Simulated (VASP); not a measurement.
# ZrPbO3 (P4/mmm) in VASP: a series of runs

ZrPbO3 is run at these levels: r2SCAN; tasks: single point.

All numbers are computed with VASP 6.6.1; they aren't measurements. Logs are shortened: lines on timing, memory, paths and dates and some standing lists are left out, and cuts for length are marked.

### 1 The cell of the first run

It takes space group P4/mmm (No. 123, tetragonal). Conventional cell: a = 3.914 Å, b = 3.914 Å, c = 4.697 Å, α = 90.00°, β = 90.00°, γ = 90.00°. Zr (site symmetry 4/mmm) has 6 O at 1.96 to 2.35 Å within 2.6 Å. Within 3.7 Å of Pb (site symmetry 4/mmm) lie 12 O at 2.77 to 3.06 Å and 8 Zr at 3.63 Å. O (site symmetry mmm) has 2 Zr at 1.96 Å within 2.6 Å. Within 3.1 Å of O (site symmetry 4/mmm) lie 2 Zr at 2.35 Å and 4 Pb at 2.77 Å and 8 O at 3.06 Å.

### 2 Single point, r2SCAN

Contents of POSCAR:

```
ZrPbO3
1.0
    3.9142868227      0.0000000000      0.0000000000
    0.0000000000      3.9142868227      0.0000000000
    0.0000000000      0.0000000000      4.6971441873
Zr Pb O
1 1 3
Direct
    0.0000000000      0.0000000000      0.0000000000
    0.5000000000      0.5000000000      0.5000000000
    0.5000000000      0.0000000000      0.0000000000
    0.0000000000      0.0000000000      0.5000000000
    0.0000000000      0.5000000000      0.0000000000
```

Contents of INCAR.step1:

```
PREC = Accurate ; ENCUT = 520
ISMEAR = 0 ; SIGMA = 0.05
LREAL = False ; LASPH = True
NELM = 80 ; NBANDS = 30
GGA = PE ; ALGO = Normal
EDIFF = 1E-4 ; LWAVE = True
LCHARG = False
```

Contents of INCAR.step2:

```
PREC = Accurate ; ENCUT = 520
EDIFF = 1E-7 ; ISMEAR = 0
SIGMA = 0.05 ; LREAL = False
LASPH = True ; NELM = 80
ALGO = Normal ; ISIF = 2
LWAVE = False ; LCHARG = False
METAGGA = R2SCAN ; LMIXTAU = True
NBANDS = 30 ; ISTART = 1
```

Contents of KPOINTS:

```
Automatic mesh
0
Gamma
  6 6 6
```

Potentials or basis: VASP PAW PBE potentials, release 64 (Zr_sv, Pb_d, O).

Started as:

```sh
$ cat potpaw_PBE.64/Zr_sv/POTCAR potpaw_PBE.64/Pb_d/POTCAR potpaw_PBE.64/O/POTCAR > POTCAR
$ cp INCAR.step1 INCAR
$ mpirun -np 1 vasp_std > vasp.out
$ cp INCAR.step2 INCAR
$ mpirun -np 1 vasp_std > vasp.out
```

OUTCAR:

```text
PREC = Accurate
   ENCUT = 520
   EDIFF = 1E-7
   ISMEAR = 0
   LREAL = False
   LASPH = True
   NELM = 80
   ISIF = 2
   METAGGA = R2SCAN
   ISTART = 1

 ion  position               nearest neighbor table
   1  0.000  0.000  0.000-   3 1.96   5 1.96   5 1.96   3 1.96   4 2.35   4 2.35   2 3.63   2 3.63
                             2 3.63   2 3.63   2 3.63   2 3.63   2 3.63   2 3.63
   2  0.500  0.500  0.500-   4 2.77   4 2.77   4 2.77   4 2.77   1 3.63   1 3.63   1 3.63   1 3.63
                             1 3.63   1 3.63   1 3.63   1 3.63
   3  0.500  0.000  0.000-   1 1.96   1 1.96
   4  0.000  0.000  0.500-   1 2.35   1 2.35   2 2.77   2 2.77   2 2.77   2 2.77
   5  0.000  0.500  0.000-   1 1.96   1 1.96

  LATTYP: Found a simple tetragonal cell.
 ALAT       =     3.9142868227
 C/A-ratio  =     1.2000000000

  Lattice vectors:

 A1 = (   3.9142868227,   0.0000000000,   0.0000000000)
 A2 = (   0.0000000000,   3.9142868227,   0.0000000000)
 A3 = (   0.0000000000,   0.0000000000,   4.6971441873)

Analysis of symmetry for initial positions (statically):
=====================================================================
 Subroutine PRICEL returns:
 Original cell was already a primitive cell.

 Routine SETGRP: Setting up the symmetry group for a
 simple tetragonal supercell.

 Subroutine GETGRP returns: Found 16 space group operations
 (whereof 16 operations were pure point group operations)
 out of a pool of 16 trial point group operations.

The static configuration has the point symmetry D_4h.

Analysis of symmetry for dynamics (positions and initial velocities):
=====================================================================
 Subroutine PRICEL returns:
 Original cell was already a primitive cell.

 Routine SETGRP: Setting up the symmetry group for a
 simple tetragonal supercell.

 Subroutine GETGRP returns: Found 16 space group operations
 (whereof 16 operations were pure point group operations)
 out of a pool of 16 trial point group operations.

The dynamic configuration has the point symmetry D_4h.

 Subroutine INISYM returns: Found 16 space group operations
 (whereof 16 operations are pure point group operations),
 and found     1 'primitive' translations

----------------------------------------------------------------------------------------

                                     Primitive cell

  volume of cell :      71.9680
[... 95 lines left out ...]
   EDIFF  = 0.1E-06   stopping-criterion for ELM
   LREAL  =      F    real-space projection
   EDIFFG = 0.1E-05   stopping-criterion for IOM
   NSW    =      0    number of steps for IOM
   IBRION =     -1    ionic relax: 0-MD 1-quasi-New 2-CG
   NFREE  =      0    steps in history (QN), initial steepest desc. (CG)
   ISIF   =      2    stress and relaxation
   ISYM   =      2    0-nonsym 1-usesym 2-fastsym
   POTIM  = 0.5000    time-step for ionic-motion
   TEBEG  =    0.0;   TEEND  =   0.0 temperature during run
   PSTRESS=    0.0 pullay stress
   NELECT =      44.0000    total number of electrons
   NUPDOWN=      -1.0000    fix difference up-down
   EMIN   =  10.00;   EMAX   =-10.00  energy-range for DOS
   EFERMI =   0.00;   METHOD = LEGACY
   ISMEAR =     0;   SIGMA  =   0.05  broadening in eV -4-tet -1-fermi 0-gaus
   EFERMI_NEDOS =   21; number of points for ismear=-14 and -15
   IALGO  =     38    algorithm
   IMIX   =      4    mixing-type and parameters
     AMIX     =   0.40;   BMIX     =  1.00
     AMIX_MAG =   1.60;   BMIX_MAG =  1.00
  volume/ion in A,a.u.               =      14.39        97.13
  Fermi-wavevector in a.u.,A,eV,Ry     =   1.389460  2.625698 26.267389  1.930599
  Thomas-Fermi vector in A             =   2.513488
   LORBIT       =      0    0 simple, 1 ext, 2 COOP (PROOUT), +10 PAW based schemes
   METAGGA = R2SCAN    functional components
   LHFCALC =     F    Hartree Fock is set to
   AEXX    =    0.0000 exact exchange contribution
   IVDW    =     0    specifies the selected vdW correction
   LEPSILON=     F    determine dielectric tensor
   LRPA    =     F    only Hartree local field effects (RPA)
 non-spin polarized calculation
 Gauss-broadening in eV      SIGMA  =   0.05
  energy-cutoff  :      520.00
  volume of cell :       71.97
 maximum number of plane-waves:      1965
 NGX is ok and might be reduce to    30
   NGX = 15   NGY = 15   NGZ = 17

 number of electron      43.9999999 magnetization

 Free energy of the ion-electron system (eV)
  ---------------------------------------------------
  ext. energy  EPLUGINS =         0.00000000
  ---------------------------------------------------
  free energy    TOTEN  =      -109.34294526 eV

  energy without entropy =     -109.34294526  energy(sigma->0) =     -109.34294526

 E-fermi :   5.7740     XC(G=0): -11.5564

 val. band max:        5.4971216999   @ k =   0.5000   0.0000   0.0000
 cond. band min:       7.5876396017   @ k =   0.5000   0.0000   0.0000
 fundamental gap:      2.0905179018
 Fermi energy:         5.7739883336

 k-point     1 :       0.0000    0.0000    0.0000
  band No.  band energies     occupation
      1     -43.1133      2.00000
      2     -20.7278      2.00000
      3     -20.7278      2.00000
      4     -20.5412      2.00000
      5     -12.7834      2.00000
      6     -12.5204      2.00000
[... 781 lines left out ...]
     29      14.0326      0.00000
     30      16.6478      0.00000

 [... further k-points ...]

------------------------ aborting loop because EDIFF is reached ----------------------------------------

  FORCE on cell =-STRESS in cart. coord.  units (eV):
  Direction    XX          YY          ZZ          XY          YZ          ZX
  --------------------------------------------------------------------------------------
  -------------------------------------------------------------------------------------
  Total        9.4085064      9.4085064     -6.7726744      0.0000000      0.0000000      0.0000000
  in kB      209.4556518    209.4556518   -150.7757844      0.0000000      0.0000000      0.0000000
  external PRESSURE =      89.3785064 kB  Pullay stress =       0.0000000 kB

 VOLUME and BASIS-vectors are now :
 -----------------------------------------------------------------------------
  energy-cutoff  :      520.00
  volume of cell :       71.97
      direct lattice vectors                 reciprocal lattice vectors
     3.914286823  0.000000000  0.000000000     0.255474380  0.000000000  0.000000000
     0.000000000  3.914286823  0.000000000     0.000000000  0.255474380  0.000000000
     0.000000000  0.000000000  4.697144187     0.000000000  0.000000000  0.212895317

 POSITION                                       TOTAL-FORCE (eV/Angst)
 -----------------------------------------------------------------------------------
      0.00000      0.00000      0.00000         0.000000      0.000000      0.000000
      1.95714      1.95714      2.34857         0.000000      0.000000      0.000000
      1.95714      0.00000      0.00000         0.000000      0.000000      0.000000
      0.00000      0.00000      2.34857         0.000000      0.000000      0.000000
      0.00000      1.95714      0.00000         0.000000      0.000000      0.000000
 -----------------------------------------------------------------------------------
    total drift:                                0.000000     -0.000000      0.000000

  FREE ENERGIE OF THE ION-ELECTRON SYSTEM (eV)
  ---------------------------------------------------
  free  energy   TOTEN  =      -109.3429452565 eV

  energy  without entropy=     -109.3429452565  energy(sigma->0) =     -109.34294526
```

Run time: 5.5 min. Hardware: 1 thread of AMD EPYC 7R43 (Zen 3), shared host; peak memory 0.2 GiB.

Results:

| Quantity | Value |
| --- | --- |
| Free energy | -109.3429 eV |
| Pressure | 8.9 GPa |
| Band gap on the k mesh | 2.09 eV |

Stress tensor (GPa, compression positive):
```
 20.95   0.00   0.00
  0.00  20.95   0.00
  0.00   0.00 -15.08
```

Caveat: the cell stands under pressure; the PAW data sets were made with another functional, which shifts forces and pressure a little; spin-orbit coupling is left out, which moves the levels of the heavy elements. A k mesh can miss the band edges.

### 3 Single point, r2SCAN

POSCAR, as its differences from that of step 2:

```diff
@@ -2,5 +2,5 @@
 1.0
-    3.9142868227      0.0000000000      0.0000000000
-    0.0000000000      3.9142868227      0.0000000000
-    0.0000000000      0.0000000000      4.6971441873
+    4.5187140578      0.0000000000      0.0000000000
+    0.0000000000      4.5187140578      0.0000000000
+    0.0000000000      0.0000000000      3.5245969651
 Zr Pb O
```

Contents of INCAR.step1:

```
SYSTEM = ZrPbO3
  ALGO = Normal
  EDIFF = 1E-4
  ENCUT = 520
  GGA = PE
  ISMEAR = 0
  LASPH = .True.
  LCHARG = .False.
  LREAL = .False.
  LWAVE = .True.
  NBANDS = 30
  NELM = 80
  PREC = Accurate
  SIGMA = 0.05
```

Contents of INCAR.step2:

```
SYSTEM = ZrPbO3
  ALGO = Normal
  EDIFF = 1E-6
  ENCUT = 520
  ISIF = 2
  ISMEAR = 0
  ISTART = 1
  LASPH = .True.
  LCHARG = .False.
  LMIXTAU = .True.
  LREAL = .False.
  LWAVE = .False.
  METAGGA = R2SCAN
  NBANDS = 30
  NELM = 80
  PREC = Accurate
  SIGMA = 0.05
```

Contents of KPOINTS:

```
k-points
0
Gamma
  6 6 6
  0 0 0
```

Potentials or basis: VASP PAW PBE potentials, release 64 (Zr_sv, Pb_d, O).

Started as:

```sh
$ cat potpaw_PBE.64/Zr_sv/POTCAR potpaw_PBE.64/Pb_d/POTCAR potpaw_PBE.64/O/POTCAR > POTCAR
$ cp INCAR.step1 INCAR
$ mpirun -np 1 vasp_std > vasp.out
$ cp INCAR.step2 INCAR
$ mpirun -np 1 vasp_std > vasp.out
```

Run time: 6 min. Hardware: 1 thread of AMD EPYC 7R43 (Zen 3), shared host; peak memory 0.2 GiB.

Results (log left out):

```
Free energy            : -107.2666 eV
Pressure               : 19.2 GPa
Band gap on the k mesh : 0.19 eV (least direct gap 1.17 eV)
```

Stress tensor (GPa, compression positive):
```
-14.06   0.00   0.00
  0.00 -14.06   0.00
  0.00   0.00  85.66
```

Levels at points of the mesh, in eV from the valence-band top:
```
           k point  band 19  band 20  band 21  band 22  band 23  band 24  band 25  band 26
(0.00, 0.00, 0.00)    -1.92    -1.92    -1.69     0.00     2.61     3.32     3.32     5.29
(0.50, 0.00, 0.00)    -2.04    -1.81    -1.24    -0.01     1.85     3.33     3.61     4.37
(0.50, 0.50, 0.00)    -2.22    -1.60    -1.40    -0.03     2.68     2.68     4.48     4.48
(0.00, 0.00, 0.50)    -2.49    -1.88    -1.88    -0.98     0.19     2.94     3.77     3.77
(0.50, 0.00, 0.50)    -3.60    -2.90    -2.32    -1.25     2.54     3.13     4.36     4.52
(0.50, 0.50, 0.50)    -4.13    -2.02    -2.02    -1.62     3.78     5.27     5.27     5.32
```

Caveat: the cell stands under pressure; the PAW data sets were made with another functional, which shifts forces and pressure a little; spin-orbit coupling is left out, which moves the levels of the heavy elements.

(Continued in part 2 of 2.)
